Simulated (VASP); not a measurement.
# SrAlGe (P1) in VASP: notebook

Runs on SrAlGe. Level: PBEsol. Tasks: single point.

Everything below comes from runs of VASP 6.6.1. Logs are shortened: lines on timing, memory, paths and dates and some standing lists are left out, and cuts for length are marked.

### 1 The crystal as given

The typed cell holds 3 atoms: a = 4.297 Å, b = 4.297 Å, c = 4.779 Å, α = 90.00°, β = 90.00°, γ = 120.00°.

The cell comes from a database or a generator and needn't be the stable form of this composition.

### 2 Single point, PBEsol

Contents of INCAR:

```
ALGO = Normal
EDIFF = 1E-6
ENCUT = 520
GGA = PS
ISIF = 2
ISMEAR = 1
LASPH = True
LCHARG = False
LREAL = False
LWAVE = False
NBANDS = 20
NELM = 100
PREC = Accurate
SIGMA = 0.1
```

Contents of KPOINTS:

```
k-points
0
Gamma
  5 5 4
```

Contents of POSCAR:

```
SrAlGe
1.0
    4.2965190000      0.0000000000      0.0000000000
   -2.1482600000      3.7208950000      0.0000000000
    0.0000000000      0.0000000000      4.7790220000
Sr Al Ge
1 1 1
Direct
    0.0040081916     -0.0014578633     -0.0014258201
    0.6648121491      0.3294787540      0.4969928678
    0.3242113596      0.6631771894      0.5000084878
```

Potentials or basis: VASP PAW PBE potentials, release 64 (Sr_sv, Al, Ge_d).

The run is started by

```
cat potpaw_PBE.64/Sr_sv/POTCAR potpaw_PBE.64/Al/POTCAR potpaw_PBE.64/Ge_d/POTCAR > POTCAR
mpirun -np 1 vasp_std > vasp.out
```

OUTCAR:

```text
EDIFF = 1E-6
   ENCUT = 520
   GGA = PS
   ISIF = 2
   ISMEAR = 1
   LASPH = True
   LREAL = False
   NELM = 100
   PREC = Accurate

 ion  position               nearest neighbor table
   1  0.004  0.999  0.999-   3 3.41   3 3.42   2 3.42   2 3.43   3 3.43   3 3.44   2 3.45   2 3.45
                             2 3.46   2 3.46   3 3.47   3 3.48
   2  0.665  0.329  0.497-   3 2.45   3 2.48   3 2.51   1 3.42   1 3.43   1 3.45   1 3.45   1 3.46
                             1 3.46
   3  0.324  0.663  0.500-   2 2.45   2 2.48   2 2.51   1 3.41   1 3.42   1 3.43   1 3.44   1 3.47
                             1 3.48

  LATTYP: Found a hexagonal cell.
 ALAT       =     4.2965190000
 C/A-ratio  =     1.1123009115

  Lattice vectors:

 A1 = (   4.2965190000,   0.0000000000,   0.0000000000)
 A2 = (  -2.1482600000,   3.7208950000,   0.0000000000)
 A3 = (   0.0000000000,   0.0000000000,   4.7790220000)

Analysis of symmetry for initial positions (statically):
=====================================================================
 Subroutine PRICEL returns:
 Original cell was already a primitive cell.

 Routine SETGRP: Setting up the symmetry group for a
 hexagonal supercell.

 Subroutine GETGRP returns: Found  1 space group operations
 (whereof  1 operations were pure point group operations)
 out of a pool of 24 trial point group operations.

The static configuration has the point symmetry C_1 .

Analysis of symmetry for dynamics (positions and initial velocities):
=====================================================================
 Subroutine PRICEL returns:
 Original cell was already a primitive cell.

 Routine SETGRP: Setting up the symmetry group for a
 hexagonal supercell.

 Subroutine GETGRP returns: Found  1 space group operations
 (whereof  1 operations were pure point group operations)
 out of a pool of 24 trial point group operations.

The dynamic configuration has the point symmetry C_1 .

 Subroutine INISYM returns: Found  1 space group operations
 (whereof  1 operations are pure point group operations),
 and found     1 'primitive' translations

----------------------------------------------------------------------------------------

                                     Primitive cell

  volume of cell :      76.4017

  direct lattice vectors                    reciprocal lattice vectors
[... 87 lines left out ...]
   ENCUT  =  520.0 eV  38.22 Ry    6.18 a.u.   7.99  7.99  8.89*2*pi/ulx,y,z
   NELM   =    100;   NELMIN=  2; NELMDL= -5     # of ELM steps
   EDIFF  = 0.1E-05   stopping-criterion for ELM
   LREAL  =      F    real-space projection
   EDIFFG = 0.1E-04   stopping-criterion for IOM
   NSW    =      0    number of steps for IOM
   IBRION =     -1    ionic relax: 0-MD 1-quasi-New 2-CG
   NFREE  =      0    steps in history (QN), initial steepest desc. (CG)
   ISIF   =      2    stress and relaxation
   ISYM   =      2    0-nonsym 1-usesym 2-fastsym
   POTIM  = 0.5000    time-step for ionic-motion
   TEBEG  =    0.0;   TEEND  =   0.0 temperature during run
   PSTRESS=    0.0 pullay stress
   NELECT =      27.0000    total number of electrons
   NUPDOWN=      -1.0000    fix difference up-down
   EMIN   =  10.00;   EMAX   =-10.00  energy-range for DOS
   EFERMI =   0.00;   METHOD = LEGACY
   ISMEAR =     1;   SIGMA  =   0.10  broadening in eV -4-tet -1-fermi 0-gaus
   EFERMI_NEDOS =   21; number of points for ismear=-14 and -15
   IALGO  =     38    algorithm
   IMIX   =      4    mixing-type and parameters
     AMIX     =   0.40;   BMIX     =  1.00
     AMIX_MAG =   1.60;   BMIX_MAG =  1.00
  volume/ion in A,a.u.               =      25.47       171.86
  Fermi-wavevector in a.u.,A,eV,Ry     =   1.157431  2.187227 18.226990  1.339646
  Thomas-Fermi vector in A             =   2.294042
   LORBIT       =      0    0 simple, 1 ext, 2 COOP (PROOUT), +10 PAW based schemes
   GGA     = PS    functional components
   LHFCALC =     F    Hartree Fock is set to
   AEXX    =    0.0000 exact exchange contribution
   IVDW    =     0    specifies the selected vdW correction
   LEPSILON=     F    determine dielectric tensor
   LRPA    =     F    only Hartree local field effects (RPA)
 non-spin polarized calculation
 Methfessel and Paxton  Order N= 1 SIGMA  =   0.10
  energy-cutoff  :      520.00
  volume of cell :       76.40
 maximum number of plane-waves:      2082
   NGX = 15   NGY = 15   NGZ = 17

 number of electron      26.9999997 magnetization

 Free energy of the ion-electron system (eV)
  ---------------------------------------------------
  ext. energy  EPLUGINS =         0.00000000
  ---------------------------------------------------
  free energy    TOTEN  =       -12.33901217 eV

  energy without entropy =      -12.33919977  energy(sigma->0) =      -12.33907470

 E-fermi :   4.2908     XC(G=0):  -9.5182

 val. band max:        4.1862397997   @ k =  -0.2000   0.4000   0.5000
 cond. band min:       4.3204800727   @ k =  -0.2000   0.2000   0.0000
 fundamental gap:      0.1342402730
 Fermi energy:         4.2907817636

 k-point     1 :       0.0000    0.0000    0.0000
  band No.  band energies     occupation
      1     -31.0455      2.00000
      2     -19.8974      2.00000
      3     -19.8964      2.00000
      4     -19.8730      2.00000
      5     -19.8651      2.00000
      6     -19.8639      2.00000
[... 541 lines left out ...]
     19       9.5899      0.00000
     20      10.0875      0.00000

 [... further k-points ...]

------------------------ aborting loop because EDIFF is reached ----------------------------------------

  FORCE on cell =-STRESS in cart. coord.  units (eV):
  Direction    XX          YY          ZZ          XY          YZ          ZX
  --------------------------------------------------------------------------------------
  -------------------------------------------------------------------------------------
  Total       -0.3100387     -0.3331768     -0.9771641      0.2740159      0.0002601      0.0025981
  in kB       -6.5016465     -6.9868608    -20.4915551      5.7462317      0.0054536      0.0544824
  external PRESSURE =     -11.3266875 kB  Pullay stress =       0.0000000 kB

 VOLUME and BASIS-vectors are now :
 -----------------------------------------------------------------------------
  energy-cutoff  :      520.00
  volume of cell :       76.40
      direct lattice vectors                 reciprocal lattice vectors
     4.296519000  0.000000000  0.000000000     0.232746556  0.134376304  0.000000000
    -2.148260000  3.720895000  0.000000000     0.000000000  0.268752545  0.000000000
     0.000000000  0.000000000  4.779022000     0.000000000  0.000000000  0.209247834

 POSITION                                       TOTAL-FORCE (eV/Angst)
 -----------------------------------------------------------------------------------
     -2.12791      3.71547      4.77221        -0.090231     -0.021545     -0.004232
      2.14857      1.22596      2.37514        -0.230776      0.014898      0.009799
     -0.03170      2.46761      2.38955         0.321007      0.006648     -0.005567
 -----------------------------------------------------------------------------------
    total drift:                                0.000128     -0.000162     -0.000006

  FREE ENERGIE OF THE ION-ELECTRON SYSTEM (eV)
  ---------------------------------------------------
  free  energy   TOTEN  =       -12.3390121655 eV

  energy  without entropy=      -12.3391997743  energy(sigma->0) =      -12.33907470
```

OSZICAR:

```text
N       E                     dE             d eps       ncg     rms          rms(c)
DAV:   1     0.198407791788E+03    0.19841E+03   -0.13146E+04  2388   0.226E+03
DAV:   2     0.121869692029E+02   -0.18622E+03   -0.17975E+03  2092   0.593E+02
DAV:   3    -0.114471188918E+02   -0.23634E+02   -0.23435E+02  2464   0.122E+02
DAV:   4    -0.124927869934E+02   -0.10457E+01   -0.10435E+01  2824   0.256E+01
DAV:   5    -0.125441687724E+02   -0.51382E-01   -0.51373E-01  3120   0.514E+00    0.164E+01
DAV:   6    -0.123872465613E+02    0.15692E+00   -0.20576E-01  2872   0.251E+00    0.979E+00
DAV:   7    -0.123407641712E+02    0.46482E-01   -0.22481E-01  2872   0.355E+00    0.647E-01
DAV:   8    -0.123389201749E+02    0.18440E-02   -0.31457E-02  2792   0.797E-01    0.308E-01
DAV:   9    -0.123390073671E+02   -0.87192E-04   -0.14453E-03  2876   0.303E-01    0.123E-01
DAV:  10    -0.123390115208E+02   -0.41537E-05   -0.71937E-05  2732   0.931E-02    0.355E-02
DAV:  11    -0.123390123071E+02   -0.78634E-06   -0.14188E-05  3244   0.404E-02    0.119E-02
DAV:  12    -0.123390121655E+02    0.14163E-06   -0.11361E-06  1672   0.539E-03
   1 F= -.12339012E+02 E0= -.12339075E+02  d E =0.187609E-03
```

stdout:

```text
POSCAR found type information on POSCAR SrAlGe
 POSCAR found :  3 types and       3 ions
 scaLAPACK will be used
 -----------------------------------------------------------------------------
|                                                                             |
|                                                                             |
|     You enforced a specific xc type in the INCAR file but a different       |
|     I HOPE YOU KNOW WHAT YOU ARE DOING!                                     |
|                                                                             |
 -----------------------------------------------------------------------------

 LDA part: xc-table for (Slater+PW92), standard interpolation
 POSCAR, INCAR and KPOINTS ok, starting setup
 FFT: planning ... GRIDC
 FFT: planning ... GRID_SOFT
 FFT: planning ... GRID
 WAVECAR not read
 entering main loop
```

It took 25 s on 1 thread of Intel Xeon 6975P-C (Granite Rapids), shared host; peak memory 0.23 GiB.

Results:

* Free energy: -12.3390 eV
* Pressure: -1.1 GPa
* Largest force: 0.321 eV/Å
* Band gap on the k mesh: none (metal or under the smearing width)

Forces in eV/Å, atoms in the order of the input:
```
Sr  -0.090 -0.022 -0.004
Al  -0.231  0.015  0.010
Ge   0.321  0.007 -0.006
```

Stress tensor (GPa, compression positive):
```
-0.65  0.57  0.01
 0.57 -0.70  0.00
 0.01  0.00 -2.05
```

Caveat: the PAW data sets were made with another functional, which shifts forces and pressure a little.

### 3 Single point, PBEsol

Contents of INCAR:

```
ALGO     = Normal         # electronic algorithm
EDIFF    = 1E-6           # SCF threshold, eV
ENCUT    = 520            # plane-wave cutoff, eV
GGA      = PS             # functional
ISIF     = 2              # what is computed and relaxed
ISMEAR   = 1              # smearing method
LASPH    = True           # aspherical terms in the spheres
LCHARG   = False          # write CHGCAR
LREAL    = False          # projectors in reciprocal space
LWAVE    = False          # write WAVECAR
NBANDS   = 20             # bands
NELM     = 60             # most SCF steps
PREC     = Accurate       # precision mode
SIGMA    = 0.1            # smearing width, eV
```

KPOINTS is that of step 2.

Contents of POSCAR:

```
SrAlGe
1.0
    4.2965190000      0.0000000000      0.0000000000
   -2.1482600000      3.7208950000      0.0000000000
    0.0000000000      0.0000000000      4.7790220000
Sr Al Ge
1 1 1
Direct
   -0.0024464007     -0.0033871372     -0.0020011455
    0.6662850200      0.3309493601      0.4974894699
    0.3291932072      0.6636358840      0.5000872471
```

Potentials or basis: VASP PAW PBE potentials, release 64 (Sr_sv, Al, Ge_d).

The run is started by

```
cat potpaw_PBE.64/Sr_sv/POTCAR potpaw_PBE.64/Al/POTCAR potpaw_PBE.64/Ge_d/POTCAR > POTCAR
mpirun -np 1 vasp_std > vasp.out
```

Wall time 26 s (1 thread of Intel Xeon 6975P-C (Granite Rapids), shared host); peak memory 0.24 GiB.

The run converged. Its results:

* Free energy: -12.3441 eV
* Pressure: -1.2 GPa
* Largest force: 0.135 eV/Å
* Band gap on the k mesh: none (metal or under the smearing width)

Forces in eV/Å, atoms in the order of the input:
```
Sr   0.001  0.007  0.009
Al  -0.132 -0.028  0.001
Ge   0.131  0.020 -0.010
```

Stress tensor (GPa, compression positive):
```
-0.69  0.21  0.00
 0.21 -0.74  0.00
 0.00  0.00 -2.07
```

Levels at points of the mesh, in eV from the Fermi level:
```tsv
k point	band 10	band 11	band 12	band 13	band 14	band 15	band 16	band 17
(0.00, 0.00, 0.00)	-10.22	-1.66	-1.28	-1.21	-0.62	0.58	2.69	2.76
(0.00, 0.00, 0.50)	-9.71	-4.15	-0.92	-0.86	0.76	1.48	1.53	2.62
```

Caveat: the PAW data sets were made with another functional, which shifts forces and pressure a little.

### 4 Single point, PBEsol

Contents of INCAR:

```
SYSTEM = SrAlGe
PREC = Accurate
ENCUT = 520
EDIFF = 1E-6
ISMEAR = 1
SIGMA = 0.1
LREAL = .FALSE.
LASPH = .TRUE.
NELM = 60
ALGO = Normal
ISIF = 2
LWAVE = .FALSE.
LCHARG = .FALSE.
GGA = PS
NBANDS = 20
```

Contents of KPOINTS:

```
regular mesh
0
G
  5 5 4
  0 0 0
```

Contents of POSCAR:

```
SrAlGe
1.0
    4.2965190000      0.0000000000      0.0000000000
   -2.1482600000      3.7208950000      0.0000000000
    0.0000000000      0.0000000000      4.7790220000
Sr Al Ge
1 1 1
Direct
   -0.0030323594     -0.0035097234     -0.0020171832
    0.6652745948      0.3311206066      0.4975420462
    0.3307896065      0.6635872236      0.5000507032
```

The run is started by

```
cat potpaw_PBE.64/Sr_sv/POTCAR potpaw_PBE.64/Al/POTCAR potpaw_PBE.64/Ge_d/POTCAR > POTCAR
mpirun -np 1 vasp_std > vasp.out
```

It took 25 s on 1 thread of Intel Xeon 6975P-C (Granite Rapids), shared host; peak memory 0.24 GiB.

It converged, with:

```yaml
Free_energy: -12.3450 eV
Pressure: -1.2 GPa
Largest_force: 0.047 eV/Å
Band_gap_on_the_k_mesh: none (metal or under the smearing width)
```

Forces in eV/Å, atoms in the order of the input:
```
Sr   0.008  0.009  0.010
Al  -0.032 -0.034  0.001
Ge   0.024  0.025 -0.010
```

Stress tensor (GPa, compression positive):
```
-0.68  0.03  0.00
 0.03 -0.75  0.00
 0.00  0.00 -2.07
```

Levels at points of the mesh, in eV from the Fermi level:
| k point | band 10 | band 11 | band 12 | band 13 | band 14 | band 15 | band 16 | band 17 |
| --- | --- | --- | --- | --- | --- | --- | --- | --- |
| (0.00, 0.00, 0.00) | -10.22 | -1.66 | -1.26 | -1.24 | -0.62 | 0.58 | 2.72 | 2.73 |
| (0.00, 0.00, 0.50) | -9.71 | -4.15 | -0.90 | -0.88 | 0.76 | 1.50 | 1.52 | 2.63 |

Caveat: the PAW data sets were made with another functional, which shifts forces and pressure a little.

### 5 Single point, PBEsol

Contents of INCAR:

```
SYSTEM = SrAlGe
ALGO = Normal ; EDIFF = 1E-7
ENCUT = 520 ; GGA = PS
ISIF = 2 ; ISMEAR = 1
LASPH = .TRUE. ; LCHARG = .TRUE.
LELF = .TRUE. ; LREAL = .FALSE.
LVHAR = .TRUE. ; LWAVE = .FALSE.
NBANDS = 20 ; NELM = 80
PREC = Accurate ; SIGMA = 0.1
```

Contents of KPOINTS:

```
k-points
0
G
  5 5 4
  0 0 0
```

Contents of POSCAR:

```
SrAlGe
1.0
    4.2965190000      0.0000000000      0.0000000000
   -2.1482600000      3.7208950000      0.0000000000
    0.0000000000      0.0000000000      4.7790220000
Sr Al Ge
1 1 1
Direct
   -0.0024567426     -0.0032965227     -0.0019307456
    0.6645963758      0.3309079744      0.4975056572
    0.3308922018      0.6635866512      0.5000006443
```

The run is started by

```
cat potpaw_PBE.64/Sr_sv/POTCAR potpaw_PBE.64/Al/POTCAR potpaw_PBE.64/Ge_d/POTCAR > POTCAR
mpirun -np 1 vasp_std > vasp.out
```

Run time: 28 s. Hardware: 1 thread of Intel Xeon 6975P-C (Granite Rapids), shared host; peak memory 0.24 GiB.

Results (log left out):

```
Free energy            : -12.3451 eV
Pressure               : -1.2 GPa
Largest force          : 0.025 eV/Å
Band gap on the k mesh : none (metal or under the smearing width)
```

Forces on the atoms (eV/Å):
```
Sr  -0.001  0.006  0.008
Al  -0.001 -0.025  0.002
Ge   0.002  0.019 -0.010
```

Stress tensor (GPa, compression positive):
```
-0.73  0.00  0.00
 0.00 -0.78  0.00
 0.00  0.00 -2.11
```

Levels at points of the mesh, in eV from the Fermi level:
| k point | band 9 | band 10 | band 11 | band 12 | band 13 | band 14 | band 15 | band 16 | band 17 | band 18 |
| --- | --- | --- | --- | --- | --- | --- | --- | --- | --- | --- |
| (0.00, 0.00, 0.00) | -17.31 | -10.22 | -1.66 | -1.25 | -1.24 | -0.62 | 0.58 | 2.72 | 2.73 | 4.18 |
| (0.00, 0.00, 0.50) | -17.31 | -9.71 | -4.15 | -0.90 | -0.89 | 0.76 | 1.50 | 1.51 | 2.63 | 2.63 |

Caveat: the PAW data sets were made with another functional, which shifts forces and pressure a little.

### 6 Single point, PBEsol

Contents of INCAR:

```
SYSTEM = SrAlGe
  ALGO = Normal
  EDIFF = 1E-6
  ENCUT = 520
  GGA = PS
  ISIF = 2
  ISMEAR = 1
  LASPH = .True.
  LCHARG = .False.
  LREAL = .False.
  LWAVE = .False.
  NBANDS = 20
  NELM = 60
  PREC = Accurate
  SIGMA = 0.1
```

Contents of KPOINTS:

```
k-points
0
Gamma
  5 5 4
  0 0 0
```

Contents of POSCAR:

```
SrAlGe
1.0
    4.2965190000      0.0000000000      0.0000000000
   -2.1482600000      3.7208950000      0.0000000000
    0.0000000000      0.0000000000      4.7790220000
Sr Al Ge
1 1 1
Direct
   -0.0022374249     -0.0031982872     -0.0018774107
    0.6643667458      0.3307326249      0.4974976698
    0.3309025146      0.6636637641      0.4999552894
```

Potentials or basis: VASP PAW PBE potentials, release 64 (Sr_sv, Al, Ge_d).

The run is started by

```
cat potpaw_PBE.64/Sr_sv/POTCAR potpaw_PBE.64/Al/POTCAR potpaw_PBE.64/Ge_d/POTCAR > POTCAR
mpirun -np 1 vasp_std > vasp.out
```

It took 26 s on 1 thread of Intel Xeon 6975P-C (Granite Rapids), shared host; peak memory 0.24 GiB.

It converged, with:

* Free energy: -12.3451 eV
* Pressure: -1.2 GPa
* Largest force: 0.017 eV/Å
* Band gap on the k mesh: none (metal or under the smearing width)

Forces on the atoms (eV/Å):
```
Sr  -0.004  0.004  0.007
Al   0.005 -0.016  0.002
Ge  -0.001  0.012 -0.009
```

Stress tensor (GPa, compression positive):
```
-0.70  0.00  0.00
 0.00 -0.73  0.00
 0.00  0.00 -2.07
```

Levels at points of the mesh, in eV from the Fermi level:
```
           k point  band 11  band 12  band 13  band 14  band 15  band 16
(0.00, 0.00, 0.00)    -1.66    -1.25    -1.24    -0.62     0.58     2.72
(0.00, 0.00, 0.50)    -4.15    -0.90    -0.89     0.76     1.50     1.51
```

Caveat: the PAW data sets were made with another functional, which shifts forces and pressure a little.
